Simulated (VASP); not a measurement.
# Sr2Fe2S2OF2: input slips in a magnetic run and what they do

Some runs on the magnet Sr2Fe2S2OF2 get a fault in the input on purpose. Which of them show, and how? The starting structure is a measured crystal structure from the Crystallography Open Database. The reference starts from antiferromagnetic moments, in one pattern that fits into this cell.

Method: Kohn-Sham DFT with plane waves and PAW; PBEsol, in VASP 6.6.1.

## (1) The structure

It takes space group I4/mmm (No. 139, tetragonal). The conventional cell has a = 4.040 Å, b = 4.040 Å, c = 17.998 Å, α = 90.00°, β = 90.00°, γ = 90.00°. Nearest to Sr lie 4 F at 2.47 Å and 1 O at 3.08 Å and 4 S at 3.18 Å. Nearest to Fe lie 2 O at 2.02 Å and 4 S at 2.63 Å. S has 4 Fe at 2.63 Å and 4 Sr at 3.18 Å nearest. F has 4 Sr at 2.47 Å nearest. Nearest to O lie 4 Fe at 2.02 Å and 2 Sr at 3.08 Å. Farther neighbours and most contacts between anions are not listed.

As a file:

```cif
data_structure
_symmetry_space_group_name_H-M 'I4/mmm'
_symmetry_Int_Tables_number 139
_cell_length_a 4.0400
_cell_length_b 4.0400
_cell_length_c 17.9980
_cell_angle_alpha 90.000
_cell_angle_beta 90.000
_cell_angle_gamma 90.000
_cell_volume 293.76
loop_
_atom_site_label
_atom_site_type_symbol
_atom_site_symmetry_multiplicity
_atom_site_Wyckoff_symbol
_atom_site_fract_x
_atom_site_fract_y
_atom_site_fract_z
_atom_site_occupancy
Sr1 Sr 4 e 0.50000 0.50000 0.82900 1
Fe1 Fe 4 c 0.00000 0.50000 0.00000 1
S1 S 4 e 0.00000 0.00000 0.90619 1
F1 F 4 d 0.50000 0.00000 0.75000 1
O1 O 2 b 0.50000 0.50000 0.00000 1
```

## (2) Reference run

Contents of INCAR:

```
SYSTEM = Sr2Fe2S2OF2
PREC = Accurate
ENCUT = 480
EDIFF = 1E-07
NELM = 200
ISMEAR = 0
SIGMA = 0.05
LREAL = .FALSE.
ALGO = Normal
GGA = PS
NBANDS = 47
ISPIN = 2
MAGMOM = 0 0 3.6 -3.6 0 0 0 0 0
LASPH = .TRUE.
LMAXMIX = 4
LORBIT = 11
LWAVE = .FALSE.
LCHARG = .FALSE.
KPAR = 8
```

Contents of POSCAR:

```
Sr2Fe2S2OF2
1.0
    0.0000000000     -4.0400000000      0.0000000000
   -4.0400000000      0.0000000000      0.0000000000
    2.0200000000     -2.0200000000     -8.9990000000
Sr Fe S F O
2 2 2 2 1
Direct
    0.3290000000      0.6710000000      0.3420000000
    0.6710000000      0.3290000000      0.6580000000
    0.5000000000      0.0000000000      0.0000000000
    0.0000000000      0.5000000000      0.0000000000
    0.9061900000      0.0938100000      0.1876200000
    0.0938100000      0.9061900000      0.8123800000
    0.7500000000      0.7500000000      0.5000000000
    0.2500000000      0.2500000000      0.5000000000
    0.5000000000      0.5000000000      0.0000000000
```

Contents of KPOINTS:

```
Automatic mesh
0
Gamma
8 8 8
0 0 0
```

Potentials, in the order of the species: Sr_sv, Fe, S, F and O (PBE family, release 64).

On the command line:

```bash
mpirun -np 8 vasp_std
```

The program printed:

```text
[banner, memory and clock lines left out]
running    8 mpi-ranks, on    1 nodes
 distrk:  each k-point on    1 cores,    8 groups
 distr:  one band on    1 cores,    1 groups

 POSCAR found type information on POSCAR SrFeS F O
 POSCAR found :  5 types and       9 ions
|                                                                             |
|           W    W    AA    RRRRR   N    N  II  N    N   GGGG   !!!           |
|           W    W   A  A   R    R  NN   N  II  NN   N  G    G  !!!           |
|           W    W  A    A  R    R  N N  N  II  N N  N  G       !!!           |
|           W WW W  AAAAAA  RRRRR   N  N N  II  N  N N  G  GGG   !            |
|           WW  WW  A    A  R   R   N   NN  II  N   NN  G    G                |
|           W    W  A    A  R    R  N    N  II  N    N   GGGG   !!!           |
|                                                                             |
|     For optimal performance we recommend to set                             |
|       NCORE = 2 up to number-of-cores-per-socket                            |
|     NCORE specifies how many cores store one orbital (NPAR=cpu/NCORE).      |
|     This setting can greatly improve the performance of VASP for DFT.       |
|     The default, NCORE=1 might be grossly inefficient on modern             |
|     multi-core architectures or massively parallel machines. Do your        |
|     Unfortunately you need to use the default for GW and RPA                |
|     calculations (for HF NCORE is supported but not extensively tested      |
|     yet).                                                                   |
|                                                                             |

|                                                                             |
|               ----> ADVICE to this user running VASP <----                  |
|                                                                             |
|     You enforced a specific xc type in the INCAR file but a different       |
|     [... a line on the potential file left out ...]
|     I HOPE YOU KNOW WHAT YOU ARE DOING!                                     |
|                                                                             |

 LDA part: xc-table for (Slater+PW92), standard interpolation
 POSCAR, INCAR and KPOINTS ok, starting setup
 FFT: planning ... GRIDC
 FFT: planning ... GRID_SOFT
 FFT: planning ... GRID
 WAVECAR not read
 entering main loop
       N       E                     dE             d eps       ncg     rms          rms(c)
DAV:   1     0.687856620231E+03    0.68786E+03   -0.29183E+04 11092   0.137E+03
DAV:   2     0.298654161091E+02   -0.65799E+03   -0.61718E+03 11605   0.376E+02
DAV:   3    -0.579366631509E+02   -0.87802E+02   -0.85611E+02 13898   0.152E+02
DAV:   4    -0.646788718856E+02   -0.67422E+01   -0.66797E+01 17640   0.383E+01
DAV:   5    -0.650182399942E+02   -0.33937E+00   -0.33870E+00 18271   0.726E+00    0.340E+01
DAV:   6    -0.673131222818E+02   -0.22949E+01   -0.10430E+02 15313   0.743E+01    0.526E+01
DAV:   7    -0.573829924366E+02    0.99301E+01   -0.63968E+01 15448   0.849E+01    0.186E+01
DAV:   8    -0.582278547721E+02   -0.84486E+00   -0.79404E+00 14707   0.117E+01    0.921E+00
DAV:   9    -0.576985100625E+02    0.52934E+00   -0.13432E+00 17886   0.123E+01    0.251E+00
DAV:  10    -0.576935496723E+02    0.49604E-02   -0.52634E-01 16368   0.450E+00    0.137E+00
DAV:  11    -0.576929452881E+02    0.60438E-03   -0.50663E-02 17476   0.132E+00    0.869E-01
DAV:  12    -0.576927373054E+02    0.20798E-03   -0.67746E-03 17241   0.514E-01    0.588E-01
DAV:  13    -0.576911040133E+02    0.16333E-02   -0.52014E-03 16841   0.577E-01    0.322E-01
DAV:  14    -0.576907320632E+02    0.37195E-03   -0.16362E-03 16673   0.283E-01    0.210E-01
DAV:  15    -0.576912735470E+02   -0.54148E-03   -0.41189E-04 16040   0.157E-01    0.199E-01
DAV:  16    -0.576911451315E+02    0.12842E-03   -0.79023E-04 15513   0.236E-01    0.556E-02
DAV:  17    -0.576911431996E+02    0.19319E-05   -0.15272E-04 17544   0.662E-02    0.308E-02
DAV:  18    -0.576911421375E+02    0.10621E-05   -0.17234E-05 15736   0.305E-02    0.153E-02
DAV:  19    -0.576911417364E+02    0.40109E-06   -0.45195E-06 16496   0.189E-02    0.731E-03
DAV:  20    -0.576911416224E+02    0.11396E-06   -0.14284E-06 16392   0.999E-03    0.283E-03
DAV:  21    -0.576911416554E+02   -0.32963E-07   -0.39206E-07 13226   0.299E-03
   1 F= -.57691142E+02 E0= -.57685680E+02  d E =-.109241E-01  mag=    -0.0000
```

Wall time 3.5 min (8 MPI ranks of Intel Xeon Platinum 8488C (Sapphire Rapids), shared host); peak memory 5.5 GiB.

The logs omit lines about the potential files and the build; timing stands in the text.

OUTCAR, selected parts (step 2):

```text
ion  position               nearest neighbor table
   1  0.329  0.671  0.342-   8 2.47   7 2.47   8 2.47   7 2.47   9 3.08   5 3.18   5 3.18   5 3.18
                             5 3.18   4 3.68   3 3.68   3 3.68   4 3.68   2 4.03   2 4.03   2 4.03
   2  0.671  0.329  0.658-   8 2.47   7 2.47   8 2.47   7 2.47   9 3.08   6 3.18   6 3.18   6 3.18
                             6 3.18   3 3.68   4 3.68   4 3.68   3 3.68   1 4.03   1 4.03   1 4.03
   3  0.500  0.000  0.000-   9 2.02   9 2.02   6 2.63   5 2.63   6 2.63   5 2.63   4 2.86   4 2.86
                             4 2.86   4 2.86   2 3.68   1 3.68   2 3.68   1 3.68
   4  0.000  0.500  0.000-   9 2.02   9 2.02   6 2.63   5 2.63   6 2.63   5 2.63   3 2.86   3 2.86
                             3 2.86   3 2.86   1 3.68   2 3.68   1 3.68   2 3.68
   5  0.906  0.094  0.188-   3 2.63   4 2.63   4 2.63   3 2.63   1 3.18   1 3.18   1 3.18   1 3.18

  LATTYP: Found a body centered tetragonal cell.
 ALAT       =     4.0400000000
 C/A-ratio  =     4.4549504950

 Subroutine GETGRP returns: Found 16 space group operations
 (whereof 16 operations were pure point group operations)

The static configuration has the point symmetry D_4h.

 Found     59 irreducible k-points:

   k-points           NKPTS =     59   k-points in BZ     NKDIM =     59   number of bands    NBANDS=     47

   dimension x,y,z NGX =    30 NGY =   30 NGZ =   70
   dimension x,y,z NGXF=    60 NGYF=   60 NGZF=  140

   ENCUT  =  480.0 eV  35.28 Ry    5.94 a.u.   7.22  7.22 16.87*2*pi/ulx,y,z

   NELECT =      68.0000    total number of electrons

 k-points in reciprocal lattice and weights: Automatic mesh
   0.00000000  0.00000000  0.00000000       0.002
   0.12500000  0.00000000  0.00000000       0.016
   0.25000000  0.00000000  0.00000000       0.016
   0.37500000  0.00000000  0.00000000       0.016
   0.50000000  0.00000000  0.00000000       0.008
   0.12500000  0.12500000  0.00000000       0.008
   0.25000000  0.12500000  0.00000000       0.031
   0.37500000  0.12500000  0.00000000       0.031
   0.50000000  0.12500000  0.00000000       0.031
[...]
-0.12500000  0.12500000  0.37500000       0.008
   0.00000000  0.00000000  0.50000000       0.002

 average (electrostatic) potential at core
       1 -36.1944       2 -36.1944       3 -45.4669       4 -45.4669       5 -87.1216
       6 -87.1216       7 -75.7483       8 -75.7483       9 -72.2533

 E-fermi :   4.2966

 spin component 1
 k-point     1 :       0.0000    0.0000    0.0000
  band No.  band energies     occupation
    ...
     30       2.0866      1.00000
     31       2.3060      1.00000
     32       2.4612      1.00000
     33       3.3921      1.00000
     34       3.8764      1.00000
     35       4.4620      0.00000
     36       4.6239      0.00000
     37       5.0817      0.00000
     38       5.8403      0.00000
     39       6.6125      0.00000
    ...

 k-point     2 :       0.1250    0.0000    0.0000
  band No.  band energies     occupation
    ...
     30       2.1234      1.00000
     31       2.2846      1.00000
     32       2.4421      1.00000
     33       3.2515      1.00000
     34       3.8803      1.00000
     35       4.5154      0.00000
     36       4.5979      0.00000
     37       5.2737      0.00000
     38       5.8190      0.00000
     39       7.1177      0.00000
    ...

 k-point     3 :       0.2500    0.0000    0.0000
  band No.  band energies     occupation
    ...
     30       2.1949      1.00000
     31       2.1969      1.00000
     32       2.2592      1.00000
     33       3.1322      1.00000
     34       3.8829      1.00000
     35       4.6467      0.00000
     36       4.7587      0.00000
     37       5.6394      0.00000
     38       5.7682      0.00000
     39       7.6948      0.00000
    ...

 k-point     4 :       0.3750    0.0000    0.0000
  band No.  band energies     occupation
    ...
     30       1.8712      1.00000
     31       2.2530      1.00000
     32       2.2712      1.00000
     33       3.2816      1.00000
     34       3.8921      1.00000
     35       4.7811      0.00000
     36       5.0284      0.00000
     37       5.7185      0.00000
     38       5.9260      0.00000
     39       7.3695      0.00000
    ...

 k-point     5 :       0.5000    0.0000    0.0000
  band No.  band energies     occupation
    ...
     30       1.7462      1.00000
     31       2.2720      1.00000
     32       2.2790      1.00000
     33       3.3852      1.00000
     34       3.9002      1.00000
     35       4.8376      0.00000
     36       5.1600      0.00000
     37       5.6982      0.00000
     38       6.0321      0.00000
     39       7.1618      0.00000
    ...

 k-point     6 :       0.1250    0.1250    0.0000
  band No.  band energies     occupation
    ...
     30       2.2437      1.00000
     31       2.4375      1.00000
     32       2.6304      1.00000
     33       3.2539      1.00000
     34       4.0646      1.00000
     35       4.4974      0.00000
     36       4.5489      0.00000
     37       5.3240      0.00000
     38       5.6056      0.00000
     39       7.3667      0.00000
    ...

  Total       -5.3553241     -5.3553241     -3.6032266      0.0000000     -0.0000000     -0.0000000
  in kB      -58.4170144    -58.4170144    -39.3047623      0.0000000     -0.0000000     -0.0000000
  external PRESSURE =     -52.0462637 kB  Pullay stress =       0.0000000 kB

  energy-cutoff  :      480.00
  volume of cell :      146.88
      direct lattice vectors                 reciprocal lattice vectors
     0.000000000 -4.040000000  0.000000000     0.000000000 -0.247524752  0.055561729
    -4.040000000  0.000000000  0.000000000    -0.247524752  0.000000000 -0.055561729
     2.020000000 -2.020000000 -8.999000000     0.000000000  0.000000000 -0.111123458

 POSITION                                       TOTAL-FORCE (eV/Angst)
 -----------------------------------------------------------------------------------
     -2.02000     -2.02000     -3.07766        -0.000000      0.000000      0.114812
      0.00000     -4.04000     -5.92134         0.000000     -0.000000     -0.114812
      0.00000     -2.02000      0.00000         0.000000      0.000000     -0.000000
     -2.02000      0.00000      0.00000         0.000000      0.000000     -0.000000
      0.00000     -4.04000     -1.68839         0.000000      0.000000      0.483979
     -2.02000     -2.02000     -7.31061         0.000000      0.000000     -0.483979
     -2.02000     -4.04000     -4.49950        -0.000000      0.000000     -0.000000
      0.00000     -2.02000     -4.49950         0.000000     -0.000000     -0.000000
     -2.02000     -2.02000      0.00000         0.000000      0.000000     -0.000000
 -----------------------------------------------------------------------------------
    total drift:                               -0.000000     -0.000000     -0.000000

  FREE ENERGIE OF THE ION-ELECTRON SYSTEM (eV)
  ---------------------------------------------------
  free  energy   TOTEN  =       -57.6911416554 eV

  energy  without entropy=      -57.6802175617  energy(sigma->0) =      -57.68567961

 total charge
# of ion       s       p       d       tot
------------------------------------------
    1        1.998   5.757   0.194   7.950
    2        1.998   5.757   0.194   7.950
    3        0.317   0.374   6.120   6.811
    4        0.317   0.374   6.120   6.811
    5        1.317   2.369   0.000   3.686
    6        1.317   2.369   0.000   3.686
    7        1.739   4.366   0.000   6.105
    8        1.739   4.366   0.000   6.105
    9        1.558   3.418   0.000   4.976
--------------------------------------------------
tot         12.300  29.151  12.628  54.079

 magnetization (x)
# of ion       s       p       d       tot
------------------------------------------
    1        0.000   0.000   0.000   0.000
    2        0.000   0.000   0.000   0.000
    3        0.022   0.021   3.175   3.218
    4       -0.022  -0.021  -3.175  -3.218
    5        0.000   0.000   0.000   0.000
    6        0.000   0.000   0.000   0.000
    7        0.000   0.000   0.000   0.000
    8        0.000   0.000   0.000   0.000
    9        0.000   0.000   0.000   0.000
--------------------------------------------------
tot          0.000   0.000   0.000   0.000

[... 6 further parts left out ...]
```

Another run with the same input but another start ends lower by 17 meV an atom, with moments of up to 3.4 μB and 7.9 μB a cell; so the state that PBEsol gives here isn't the lowest.

The PAW data sets were made with PBE, which is usual practice but a small mismatch for other functionals. At this level the cell is under a tension of 5.2 GPa, so at these settings it is away from equilibrium.

Reference: the moments inside the Fe spheres have a mean size of 3.22 μB, and the cell carries 0.00 μB, with no gap.

## (3) Run with a smearing far too wide

A slip made on purpose: a smearing far too wide. Against step 2 the input has ISMEAR = -1 and SIGMA = 0.8 (also changed: NELM).

INCAR, as its differences from that of step 2:

```diff
@@ -4,5 +4,5 @@
 EDIFF = 1E-07
-NELM = 200
-ISMEAR = 0
-SIGMA = 0.05
+NELM = 60
+ISMEAR = -1
+SIGMA = 0.8
 LREAL = .FALSE.
```

POSCAR is that of step 2.

KPOINTS is that of step 2.

On the command line:

```bash
mpirun -np 8 vasp_std
```

The program printed:

```text
[banner, memory and clock lines left out]
running    8 mpi-ranks, on    1 nodes
[...]
[... a notice as in an earlier step ...]

 [... a notice as in an earlier step ...]

 LDA part: xc-table for (Slater+PW92), standard interpolation
 POSCAR, INCAR and KPOINTS ok, starting setup
[...]
entering main loop
       N       E                     dE             d eps       ncg     rms          rms(c)
DAV:   1     0.684244129344E+03    0.68424E+03   -0.29183E+04 11092   0.137E+03
DAV:   2     0.254876142751E+02   -0.65876E+03   -0.61765E+03 11605   0.377E+02
DAV:   3    -0.629023055272E+02   -0.88390E+02   -0.85785E+02 13898   0.152E+02
DAV:   4    -0.699470861765E+02   -0.70448E+01   -0.69449E+01 17640   0.385E+01
[...]
DAV:  29    -0.626006736341E+02   -0.86819E-07   -0.14345E-06  7268   0.412E-03    0.447E-04
DAV:  30    -0.626006737248E+02   -0.90652E-07   -0.24982E-06  9117   0.887E-03    0.328E-04
DAV:  31    -0.626006737948E+02   -0.70032E-07   -0.66583E-07  7128   0.988E-04
   1 F= -.62600674E+02 E0= -.57343161E+02  d E =-.105150E+02  mag=     0.0000
```

Elapsed: 3.9 min, on 8 MPI ranks; peak memory 5.6 GiB; 31 min of CPU time.

From OUTCAR (step 3):

```text
  Total       -5.8451557     -5.8451557     -4.8482523      0.0000000     -0.0000000     -0.0000000
  in kB      -63.7602016    -63.7602016    -52.8857678      0.0000000     -0.0000000     -0.0000000
  external PRESSURE =     -60.1353903 kB  Pullay stress =       0.0000000 kB

 POSITION                                       TOTAL-FORCE (eV/Angst)
 -----------------------------------------------------------------------------------
     -2.02000     -2.02000     -3.07766        -0.000000      0.000000      0.244043
      0.00000     -4.04000     -5.92134         0.000000     -0.000000     -0.244043
      0.00000     -2.02000      0.00000        -0.000000      0.000000      0.000000
     -2.02000      0.00000      0.00000        -0.000000      0.000000      0.000000
      0.00000     -4.04000     -1.68839         0.000000     -0.000000      0.774913
     -2.02000     -2.02000     -7.31061        -0.000000      0.000000     -0.774913
     -2.02000     -4.04000     -4.49950         0.000000     -0.000000     -0.000000
      0.00000     -2.02000     -4.49950        -0.000000     -0.000000      0.000000
     -2.02000     -2.02000      0.00000        -0.000000      0.000000      0.000000
 -----------------------------------------------------------------------------------
    total drift:                               -0.000000     -0.000000     -0.000000

  FREE ENERGIE OF THE ION-ELECTRON SYSTEM (eV)
  ---------------------------------------------------
  free  energy   TOTEN  =       -62.6006737948 eV

  energy  without entropy=      -52.0856484547  energy(sigma->0) =      -57.34316112

 magnetization (x)
# of ion       s       p       d       tot
------------------------------------------
    1        0.000   0.000   0.000   0.000
    2        0.000   0.000   0.000   0.000
    3        0.000  -0.000  -0.000  -0.000
    4       -0.000   0.000   0.000   0.000
    5        0.000   0.000   0.000   0.000
    6        0.000   0.000   0.000   0.000
    7        0.000   0.000   0.000   0.000
    8        0.000   0.000   0.000   0.000
    9        0.000   0.000   0.000   0.000
--------------------------------------------------
tot          0.000   0.000   0.000   0.000

[... 2 parts as in an earlier step ...]

[... 1 further part left out ...]
[key lines of the parts left out:]
E-fermi :   4.4156
```

A smearing far too wide: the moments inside the Fe spheres have a mean size of 0.00 μB, and the cell carries 0.00 μB, with no gap.

(Part 1 of 2 ends here.)

[Lines on the potential files, build, host, timing and source positions are cut from VASP's logs without a mark.]

[Logs are printed without paths, hosts, clocks, repeated set-up lines and the standing remarks that a program may print on its own settings, such as how far it seeks lower states.]

[Hosts, paths, dates, database ids (printed as entryN), source tags and the programs' standing remarks are cut or masked in the printed files.]
